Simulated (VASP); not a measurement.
# EuAl2Si2: magnetic orders, part 2 of 3

Is EuAl2Si2 a ferromagnet or an antiferromagnet at this level? The start is a cell from a database of measured crystal structures.

VASP 6.6.1, plane waves and PAW; the level of theory is named at each step.

So far. Step 2 (Magnetic order, 5 atoms, start order ferro): The largest moment at the end is 6.71 μB, and the moments of the cell sum to 7.01 μB.

### 3. Magnetic order, 10 atoms, start order antiferro q=(0,1/2,0)

This step: PBE, DFT+U (Eu f 6 eV), spin-polarised, from moments of both signs; plane waves and PAW (Eu, Al, Si) (VASP 6.6.1).

System of this step: EuAl2Si2. The structure is trigonal, space group P-3m1 (No. 164). Conventional cell: a = 4.181 Å, b = 4.181 Å, c = 7.259 Å, α = 90.00°, β = 90.00°, γ = 120.00°. Nearest to Eu lie 6 Si at 3.07 Å. Nearest to Al lie 4 Si at 2.54 to 2.67 Å. Nearest to Si lie 4 Al at 2.54 to 2.67 Å and 3 Eu at 3.07 Å. Farther neighbours are not listed.

The input, INCAR:

```
SYSTEM = EuAl2Si2
PREC = Accurate
ENCUT = 420
EDIFF = 1E-06
NELM = 150
ISMEAR = -1
SIGMA = 0.1
LREAL = .FALSE.
ALGO = Normal
GGA = PE
NBANDS = 43
ISPIN = 2
MAGMOM = 7 -7 0 0 0 0 0 0 0 0
LDAU = .TRUE.
LDAUTYPE = 2
LDAUL = 3 -1 -1
LDAUU = 6 0 0
LDAUJ = 0 0 0
LDAUPRINT = 1
LASPH = .TRUE.
LMAXMIX = 6
AMIX = 0.2
BMIX = 1E-04
AMIX_MAG = 0.8
BMIX_MAG = 1E-04
LORBIT = 11
LWAVE = .FALSE.
LCHARG = .TRUE.
KPAR = 4
```

The input, POSCAR:

```
EuAl2Si2
1.0
    4.1810000000      0.0000000000      0.0000000000
   -4.1810000000      7.2417044264      0.0000000000
    0.0000000000      0.0000000000      7.2590000000
Eu Al Si
2 4 4
Direct
    0.0000000000      0.0000000000      0.0000000000
    0.0000000000      0.5000000000      0.0000000000
    0.3333333333      0.3333333334      0.6298000000
    0.3333333333      0.8333333333      0.6298000000
    0.6666666667      0.1666666666      0.3702000000
    0.6666666667      0.6666666666      0.3702000000
    0.3333333333      0.3333333334      0.2617000000
    0.3333333333      0.8333333333      0.2617000000
    0.6666666667      0.1666666666      0.7383000000
    0.6666666667      0.6666666666      0.7383000000
```

The input, KPOINTS:

```
Automatic mesh
0
Gamma
12 6 6
0 0 0
```

The projector-augmented-wave data sets are Eu, Al and Si (PBE family, release 64).

Run with:

```console
$ mpirun -np 4 vasp_std
```

What it wrote:

```text
[banner, memory and clock lines left out]
running    4 mpi-ranks, on    1 nodes
 distrk:  each k-point on    1 cores,    4 groups
 distr:  one band on    1 cores,    1 groups

 POSCAR found type information on POSCAR EuAlSi
 POSCAR found :  3 types and      10 ions
 LDA part: xc-table for (Slater+PW92), standard interpolation
 POSCAR, INCAR and KPOINTS ok, starting setup
 FFT: planning ... GRIDC
 FFT: planning ... GRID_SOFT
 FFT: planning ... GRID
 WAVECAR not read
 entering main loop
       N       E                     dE             d eps       ncg     rms          rms(c)
DAV:   1     0.473029322006E+03    0.47303E+03   -0.18392E+04 29688   0.352E+03
DAV:   2     0.830943432260E+02   -0.38993E+03   -0.35462E+03 34458   0.496E+02
DAV:   3    -0.357155167854E+02   -0.11881E+03   -0.11504E+03 35588   0.224E+02
DAV:   4    -0.479073010702E+02   -0.12192E+02   -0.12072E+02 42708   0.739E+01
DAV:   5    -0.497461624243E+02   -0.18389E+01   -0.18330E+01 44718   0.256E+01    0.524E+01
DAV:   6    -0.612666866654E+02   -0.11521E+02   -0.43552E+00 44352   0.354E+01    0.283E+01
DAV:   7    -0.613162973251E+02   -0.49611E-01   -0.38493E+00 45688   0.395E+01    0.204E+01
DAV:   8    -0.613205313596E+02   -0.42340E-02   -0.50492E-01 42896   0.952E+00    0.131E+01
DAV:   9    -0.613099457225E+02    0.10586E-01   -0.22199E-01 43536   0.429E+00    0.871E+00
DAV:  10    -0.613199596494E+02   -0.10014E-01   -0.74096E-02 41464   0.179E+00    0.358E+00
DAV:  11    -0.613142142974E+02    0.57454E-02   -0.32276E-02 39776   0.427E+00    0.236E+00
DAV:  12    -0.613152005773E+02   -0.98628E-03   -0.13958E-02 42528   0.111E+00    0.256E+00
DAV:  13    -0.613155636498E+02   -0.36307E-03   -0.35561E-03 36504   0.255E-01    0.237E+00
DAV:  14    -0.613159564802E+02   -0.39283E-03   -0.11255E-03 42248   0.575E-01    0.352E+00
DAV:  15    -0.613160795044E+02   -0.12302E-03   -0.16103E-03 41314   0.628E-01    0.470E+00
DAV:  16    -0.613159437329E+02    0.13577E-03   -0.12323E-03 43200   0.551E-01    0.278E+00
DAV:  17    -0.613160049957E+02   -0.61263E-04   -0.21815E-03 37440   0.156E+00    0.161E+00
DAV:  18    -0.613158964498E+02    0.10855E-03   -0.68954E-04 44512   0.541E-01    0.233E+00
DAV:  19    -0.613157813481E+02    0.11510E-03   -0.55110E-04 44466   0.285E-01    0.127E+00
DAV:  20    -0.613157800687E+02    0.12794E-05   -0.91372E-05 44816   0.173E-01    0.660E-01
DAV:  21    -0.613157810632E+02   -0.99445E-06   -0.39609E-05 40536   0.214E-01    0.732E-02
DAV:  22    -0.613157906131E+02   -0.95499E-05   -0.10402E-04 39896   0.295E-02    0.492E-02
DAV:  23    -0.613157918412E+02   -0.12281E-05   -0.12914E-05 30232   0.186E-02    0.406E-02
DAV:  24    -0.613157920794E+02   -0.23813E-06   -0.14935E-06 17840   0.180E-02
   1 F= -.61315792E+02 E0= -.61291616E+02  d E =-.483520E-01  mag=     0.0000
```

Run time: 24 min. Hardware: 4 MPI ranks of AMD EPYC 7R43, shared host; peak memory 5.3 GiB.

Parts of OUTCAR (step 3):

```text
  LATTYP: Found a simple orthorhombic cell.
 ALAT       =     4.1810000000
 B/A-ratio  =     1.7320508076
 C/A-ratio  =     1.7361875149

 Subroutine GETGRP returns: Found  4 space group operations
 (whereof  4 operations were pure point group operations)

The static configuration has the point symmetry C_2h.

 Found    134 irreducible k-points:

   k-points           NKPTS =    134   k-points in BZ     NKDIM =    134   number of bands    NBANDS=     43

   dimension x,y,z NGX =    28 NGY =   56 NGZ =   50
   dimension x,y,z NGXF=    56 NGYF=  112 NGZF=  100

   ENCUT  =  420.0 eV  30.87 Ry    5.56 a.u.   6.99 13.97 12.13*2*pi/ulx,y,z

   NELECT =      62.0000    total number of electrons

atom =   1  type =  1  l = 3

 onsite density matrix

spin component  1

  0.9698 -0.0000 -0.0002 -0.0028  0.0000  0.0001 -0.0000
 -0.0000  0.9679  0.0000  0.0000  0.0040 -0.0000 -0.0004
 -0.0002  0.0000  0.9692 -0.0001 -0.0000  0.0033  0.0000
 -0.0028  0.0000 -0.0001  0.9722 -0.0000 -0.0000  0.0000
  0.0000  0.0040 -0.0000 -0.0000  0.9683  0.0000  0.0005
  0.0001 -0.0000  0.0033 -0.0000  0.0000  0.9683 -0.0000
 -0.0000 -0.0004  0.0000  0.0000  0.0005 -0.0000  0.9740

spin component  2

  0.0009  0.0000  0.0000  0.0007 -0.0000 -0.0000 -0.0000
  0.0000  0.0018 -0.0000 -0.0000 -0.0002 -0.0000  0.0000
  0.0000 -0.0000  0.0009 -0.0000  0.0000 -0.0002  0.0000
  0.0007 -0.0000 -0.0000  0.0008  0.0000 -0.0000 -0.0000
 -0.0000 -0.0002  0.0000  0.0000  0.0009 -0.0000  0.0000
 -0.0000 -0.0000 -0.0002 -0.0000 -0.0000  0.0018  0.0000
 -0.0000  0.0000  0.0000 -0.0000  0.0000  0.0000  0.0006

 occupancies and eigenvectors

  o =  0.0002  v =  0.0000  0.0000  0.0000  0.0000  0.0000  0.0000  0.0000  0.6901 -0.0000 -0.0103 -0.7236  0.0000  0.0002 -0.0000      0.0000  0.0000  0.0000  0.0000  0.0000  0.0000  0.0000  0.0000  0.0000  0.0000  0.0000  0.0000  0.0000  0.0000
  o =  0.0006  v =  0.0000  0.0000  0.0000  0.0000  0.0000  0.0000  0.0000  0.0000 -0.0186 -0.0000 -0.0000 -0.0615 -0.0000  0.9979      0.0000  0.0000  0.0000  0.0000  0.0000  0.0000  0.0000  0.0000  0.0000  0.0000  0.0000  0.0000  0.0000  0.0000
  o =  0.0009  v =  0.0000  0.0000  0.0000  0.0000  0.0000  0.0000  0.0000  0.0000  0.2411 -0.0000  0.0000  0.9684 -0.0000  0.0642      0.0000  0.0000  0.0000  0.0000  0.0000  0.0000  0.0000  0.0000  0.0000  0.0000  0.0000  0.0000  0.0000  0.0000
  o =  0.0009  v =  0.0000  0.0000  0.0000  0.0000  0.0000  0.0000  0.0000 -0.0127 -0.0000 -0.9759  0.0017 -0.0000 -0.2178 -0.0000      0.0000  0.0000  0.0000  0.0000  0.0000  0.0000  0.0000  0.0000  0.0000  0.0000  0.0000  0.0000  0.0000  0.0000
  o =  0.0016  v =  0.0000  0.0000  0.0000  0.0000  0.0000  0.0000  0.0000  0.7210  0.0000 -0.0256  0.6881 -0.0000  0.0779 -0.0000      0.0000  0.0000  0.0000  0.0000  0.0000  0.0000  0.0000  0.0000  0.0000  0.0000  0.0000  0.0000  0.0000  0.0000
  o =  0.0019  v =  0.0000  0.0000  0.0000  0.0000  0.0000  0.0000  0.0000 -0.0607 -0.0000 -0.2164 -0.0546  0.0000  0.9729 -0.0000      0.0000  0.0000  0.0000  0.0000  0.0000  0.0000  0.0000  0.0000  0.0000  0.0000  0.0000  0.0000  0.0000  0.0000
  o =  0.0019  v =  0.0000  0.0000  0.0000  0.0000  0.0000  0.0000  0.0000 -0.0000  0.9703 -0.0000 -0.0000 -0.2418  0.0000  0.0031      0.0000  0.0000  0.0000  0.0000  0.0000  0.0000  0.0000  0.0000  0.0000  0.0000  0.0000  0.0000  0.0000  0.0000
  o =  0.9641  v =  0.0000  0.7200 -0.0000  0.0000 -0.6911 -0.0000  0.0636  0.0000  0.0000  0.0000  0.0000  0.0000  0.0000  0.0000      0.0000  0.0000  0.0000  0.0000  0.0000  0.0000  0.0000  0.0000  0.0000  0.0000  0.0000  0.0000  0.0000  0.0000
  o =  0.9654  v = -0.0643  0.0000 -0.6544 -0.0270 -0.0000  0.7529  0.0000  0.0000  0.0000  0.0000  0.0000  0.0000  0.0000  0.0000      0.0000  0.0000  0.0000  0.0000  0.0000  0.0000  0.0000  0.0000  0.0000  0.0000  0.0000  0.0000  0.0000  0.0000
  o =  0.9679  v =  0.8320 -0.0000 -0.0320  0.5503  0.0000  0.0630 -0.0000  0.0000  0.0000  0.0000  0.0000  0.0000  0.0000  0.0000      0.0000  0.0000  0.0000  0.0000  0.0000  0.0000  0.0000  0.0000  0.0000  0.0000  0.0000  0.0000  0.0000  0.0000
  o =  0.9721  v =  0.0000  0.6939 -0.0000 -0.0000  0.7186 -0.0000 -0.0468  0.0000  0.0000  0.0000  0.0000  0.0000  0.0000  0.0000      0.0000  0.0000  0.0000  0.0000  0.0000  0.0000  0.0000  0.0000  0.0000  0.0000  0.0000  0.0000  0.0000  0.0000
  o =  0.9721  v =  0.0224 -0.0000 -0.7555 -0.0027 -0.0000 -0.6548  0.0000  0.0000  0.0000  0.0000  0.0000  0.0000  0.0000  0.0000      0.0000  0.0000  0.0000  0.0000  0.0000  0.0000  0.0000  0.0000  0.0000  0.0000  0.0000  0.0000  0.0000  0.0000
  o =  0.9741  v =  0.0000 -0.0133 -0.0000 -0.0000  0.0778 -0.0000  0.9969  0.0000  0.0000  0.0000  0.0000  0.0000  0.0000  0.0000      0.0000  0.0000  0.0000  0.0000  0.0000  0.0000  0.0000  0.0000  0.0000  0.0000  0.0000  0.0000  0.0000  0.0000
  o =  0.9741  v = -0.5506 -0.0000 -0.0026  0.8345 -0.0000 -0.0193  0.0000  0.0000  0.0000  0.0000  0.0000  0.0000  0.0000  0.0000      0.0000  0.0000  0.0000  0.0000  0.0000  0.0000  0.0000  0.0000  0.0000  0.0000  0.0000  0.0000  0.0000  0.0000

atom =   2  type =  1  l = 3

 onsite density matrix

spin component  1

  0.0009  0.0000  0.0000  0.0007  0.0000 -0.0000 -0.0000
  0.0000  0.0018 -0.0000 -0.0000 -0.0002 -0.0000  0.0000
  0.0000 -0.0000  0.0009 -0.0000  0.0000 -0.0002 -0.0000
[...]
o =  0.9721  v =  0.0000  0.0000  0.0000  0.0000  0.0000  0.0000  0.0000  0.0000  0.6939 -0.0000 -0.0000  0.7186 -0.0000 -0.0468      0.0000  0.0000  0.0000  0.0000  0.0000  0.0000  0.0000  0.0000  0.0000  0.0000  0.0000  0.0000  0.0000  0.0000
  o =  0.9721  v =  0.0000  0.0000  0.0000  0.0000  0.0000  0.0000  0.0000  0.0224 -0.0000 -0.7555 -0.0027 -0.0000 -0.6548  0.0000      0.0000  0.0000  0.0000  0.0000  0.0000  0.0000  0.0000  0.0000  0.0000  0.0000  0.0000  0.0000  0.0000  0.0000
  o =  0.9741  v =  0.0000  0.0000  0.0000  0.0000  0.0000  0.0000  0.0000  0.0000  0.0133  0.0000 -0.0000 -0.0778  0.0000 -0.9969      0.0000  0.0000  0.0000  0.0000  0.0000  0.0000  0.0000  0.0000  0.0000  0.0000  0.0000  0.0000  0.0000  0.0000
  o =  0.9741  v =  0.0000  0.0000  0.0000  0.0000  0.0000  0.0000  0.0000 -0.5506  0.0000 -0.0026  0.8345  0.0000 -0.0193 -0.0000      0.0000  0.0000  0.0000  0.0000  0.0000  0.0000  0.0000  0.0000  0.0000  0.0000  0.0000  0.0000  0.0000  0.0000

 E-fermi :   5.1448

 spin component 1
 k-point     1 :       0.0000    0.0000    0.0000
  band No.  band energies     occupation
    ...
     25       3.9841      0.99999
     26       4.0041      0.99999
     27       4.0139      0.99999
     28       4.0855      0.99997
     29       4.8848      0.93086
     30       5.3411      0.12315
     31       5.4862      0.03185
     32       5.4902      0.03065
     33       5.9727      0.00025
     34       6.1681      0.00004
    ...

 k-point     2 :       0.0833    0.0000    0.0000
  band No.  band energies     occupation
    ...
     25       3.9992      0.99999
     26       4.0063      0.99999
     27       4.0331      0.99999
     28       4.0504      0.99998
     29       4.8654      0.94233
     30       5.2467      0.26527
     31       5.3201      0.14767
     32       5.4832      0.03279
     33       6.2098      0.00002
     34       6.3654      0.00000
    ...

 k-point     3 :       0.1667   -0.0000    0.0000
  band No.  band energies     occupation
    ...
     27       4.0264      0.99999
     28       4.0540      0.99998
     29       4.2232      0.99990
     30       4.8192      0.96289
     31       4.9778      0.84160
     32       6.0210      0.00016
     33       6.5674      0.00000
     34       6.9045      0.00000
     35       7.2525      0.00000
     36       7.5036      0.00000
    ...

 k-point     4 :       0.2500   -0.0000    0.0000
  band No.  band energies     occupation
    ...
     27       4.0108      0.99999
     28       4.0599      0.99998
     29       4.1201      0.99996
     30       4.4381      0.99915
     31       4.5347      0.99776
     32       5.6040      0.01003
     33       7.2238      0.00000
     34       7.3505      0.00000
     35       7.4472      0.00000
     36       7.5196      0.00000
    ...

  Total        0.5744533      0.5962876     -2.0871398      0.0000000      0.0087936      0.0000000
  in kB        4.1876226      4.3467891    -15.2147341      0.0000000      0.0641029      0.0000000
  external PRESSURE =      -2.2267742 kB  Pullay stress =       0.0000000 kB

  energy-cutoff  :      420.00
  volume of cell :      219.78
      direct lattice vectors                 reciprocal lattice vectors
     4.181000000  0.000000000  0.000000000     0.239177230  0.138089038  0.000000000
    -4.181000000  7.241704426  0.000000000     0.000000000  0.138089038  0.000000000
     0.000000000  0.000000000  7.259000000     0.000000000  0.000000000  0.137760022

 POSITION                                       TOTAL-FORCE (eV/Angst)
 -----------------------------------------------------------------------------------
      0.00000      0.00000      0.00000         0.000000      0.000000      0.000000
     -2.09050      3.62085      0.00000        -0.000000      0.000000      0.000000
     -0.00000      2.41390      4.57172         0.000000     -0.001741     -0.111408
     -2.09050      6.03475      4.57172         0.000000     -0.001741     -0.111408
      2.09050      1.20695      2.68728        -0.000000      0.001741      0.111408
      0.00000      4.82780      2.68728        -0.000000      0.001741      0.111408
     -0.00000      2.41390      1.89968        -0.000000      0.001110      0.566183
     -2.09050      6.03475      1.89968        -0.000000      0.001110      0.566183
      2.09050      1.20695      5.35932        -0.000000     -0.001110     -0.566183
      0.00000      4.82780      5.35932        -0.000000     -0.001110     -0.566183
 -----------------------------------------------------------------------------------
    total drift:                               -0.000000      0.000000      0.000000

  FREE ENERGIE OF THE ION-ELECTRON SYSTEM (eV)
  ---------------------------------------------------
  free  energy   TOTEN  =       -61.3157920794 eV

  energy  without entropy=      -61.2674401051  energy(sigma->0) =      -61.29161609

 total charge
# of ion       s       p       d       f       tot
--------------------------------------------------
    1        2.037   5.764   0.323   6.790  14.914
    2        2.037   5.764   0.323   6.790  14.914
    3        0.399   0.353   0.000   0.000   0.751
    4        0.399   0.353   0.000   0.000   0.751
    5        0.399   0.353   0.000   0.000   0.751
    6        0.399   0.353   0.000   0.000   0.751
    7        0.775   0.933   0.000   0.000   1.707
    8        0.775   0.933   0.000   0.000   1.707
    9        0.775   0.933   0.000   0.000   1.707
   10        0.775   0.933   0.000   0.000   1.707
--------------------------------------------------
tot          8.768  16.669   0.647  13.579  39.663

 magnetization (x)
# of ion       s       p       d       f       tot
--------------------------------------------------
    1       -0.012  -0.112   0.063   6.774   6.713
    2        0.012   0.112  -0.063  -6.774  -6.713
    3        0.000  -0.001   0.000   0.000  -0.001
    4       -0.000   0.001   0.000   0.000   0.001
    5       -0.000   0.001   0.000   0.000   0.001
    6        0.000  -0.001   0.000   0.000  -0.001
    7        0.002   0.001   0.000   0.000   0.003
    8       -0.002  -0.001   0.000   0.000  -0.003
    9       -0.002  -0.001   0.000   0.000  -0.003
   10        0.002   0.001   0.000   0.000   0.003
--------------------------------------------------
tot          0.000   0.000   0.000   0.000   0.000

[... 6 further parts left out ...]
```

The magnetic state follows from one typed start and may not be the lowest.

Numbers from this step:

| Quantity | Value |
| --- | --- |
| electronic cycles | 24 |
| electrons | 62 |
| free energy (TOTEN) | -61.3158 eV |
| energy at zero smearing | -61.2916 eV |
| Fermi energy | 5.145 eV |

Spin moment in the PAW sphere by atom:

| atom | spin moment in the PAW sphere (μB) |
| --- | --- |
| Eu1 | 6.71 |
| Eu2 | -6.71 |
| Al3 | 0.00 |
| Al4 | 0.00 |
| Al5 | 0.00 |
| Al6 | 0.00 |
| Si7 | 0.00 |
| Si8 | 0.00 |
| Si9 | 0.00 |
| Si10 | 0.00 |

Force by atom:

| atom | x (eV/Å) | y (eV/Å) | z (eV/Å) | size |
| --- | --- | --- | --- | --- |
| Eu1 | 0.000 | 0.000 | 0.000 | 0.000 |
| Eu2 | 0.000 | 0.000 | 0.000 | 0.000 |
| Al3 | 0.000 | -0.002 | -0.111 | 0.111 |
| Al4 | 0.000 | -0.002 | -0.111 | 0.111 |
| Al5 | 0.000 | 0.002 | 0.111 | 0.111 |
| Al6 | 0.000 | 0.002 | 0.111 | 0.111 |
| Si7 | 0.000 | 0.001 | 0.566 | 0.566 |
| Si8 | 0.000 | 0.001 | 0.566 | 0.566 |
| Si9 | 0.000 | -0.001 | -0.566 | 0.566 |
| Si10 | 0.000 | -0.001 | -0.566 | 0.566 |

Spin density in the bc plane at fractional x = 0.333, with atoms of Al and Si within 0.2 Å of it.

Ten even steps from '0' (-3.73 × 1e-2 e/Å³) to '9' (3.57 × 1e-2 e/Å³), each cell a mean:
```
79986555443310124455566
67776555444322234445556
66665555444433344445555
55655555544444444445555
55555555555544444445555
55555555555555555555544
55544445555555555555555
55544455555555555555555
55544555554455555544555
55555555544455555444555
55555555544455555445555
55555545455555555555555
55555444555555555555544
55555445555554445555444
55555555555444444445545
55555555544444444444555
66666555444333334445556
78876555443321234445566
79986555443210023445566
```
Columns run along b (8.4 Å), rows up along c (7.3 Å). Atoms in or near the plane, at fractional coordinates: Al at (0.33, 0.63), Al at (0.83, 0.63), Si at (0.33, 0.26), Si at (0.83, 0.26).

Valence density in the bc plane at fractional x = 0.333, with atoms of Al and Si within 0.2 Å of it. It is the smooth field of the valence electrons, not physical close to the nuclei.

Values in e/Å³, 10 rows by 16 columns, each cell a mean:
```
0.15 0.22 0.15 0.07 0.05 0.05 0.05 0.07 0.15 0.22 0.15 0.07 0.05 0.05 0.05 0.07
0.16 0.18 0.16 0.12 0.09 0.09 0.09 0.11 0.16 0.18 0.16 0.12 0.09 0.09 0.09 0.11
0.21 0.21 0.21 0.21 0.18 0.14 0.18 0.21 0.21 0.21 0.21 0.21 0.18 0.14 0.18 0.21
0.17 0.15 0.17 0.20 0.13 0.03 0.13 0.20 0.17 0.15 0.17 0.20 0.13 0.03 0.13 0.20
0.11 0.09 0.11 0.15 0.18 0.17 0.18 0.15 0.11 0.09 0.11 0.15 0.18 0.17 0.18 0.15
0.12 0.10 0.11 0.17 0.25 0.30 0.26 0.17 0.12 0.10 0.11 0.17 0.25 0.30 0.26 0.17
0.17 0.13 0.17 0.29 0.36 0.27 0.36 0.30 0.17 0.13 0.17 0.29 0.36 0.27 0.36 0.30
0.16 0.12 0.16 0.31 0.33 0.04 0.31 0.32 0.16 0.12 0.16 0.31 0.33 0.04 0.31 0.32
0.11 0.10 0.11 0.19 0.30 0.34 0.30 0.19 0.11 0.10 0.11 0.19 0.30 0.34 0.30 0.19
0.15 0.22 0.16 0.10 0.10 0.11 0.10 0.09 0.15 0.22 0.16 0.10 0.10 0.11 0.10 0.09
```
Columns run along b (8.4 Å), rows up along c (7.3 Å). Atoms in or near the plane, at fractional coordinates: Al at (0.33, 0.63), Al at (0.83, 0.63), Si at (0.33, 0.26), Si at (0.83, 0.26).

The largest moment at the end is 6.71 μB, and the moments of the cell sum to 0.00 μB.

[end of part 2 of 3]

[Lines on the potential files, build, host, timing and source positions are cut from VASP's logs without a mark.]

[Logs are printed without paths, hosts, clocks, repeated set-up lines and the standing remarks that a program may print on its own settings, such as how far it seeks lower states.]

[Hosts, paths, dates, database ids (printed as entryN), source tags and the programs' standing remarks are cut or masked in the printed files.]

[Runs that stopped without an error message from VASP are left out.]

[In band tables of VASP the shares of atoms and orbitals are scaled to a sum of 1 inside the atoms' spheres.]
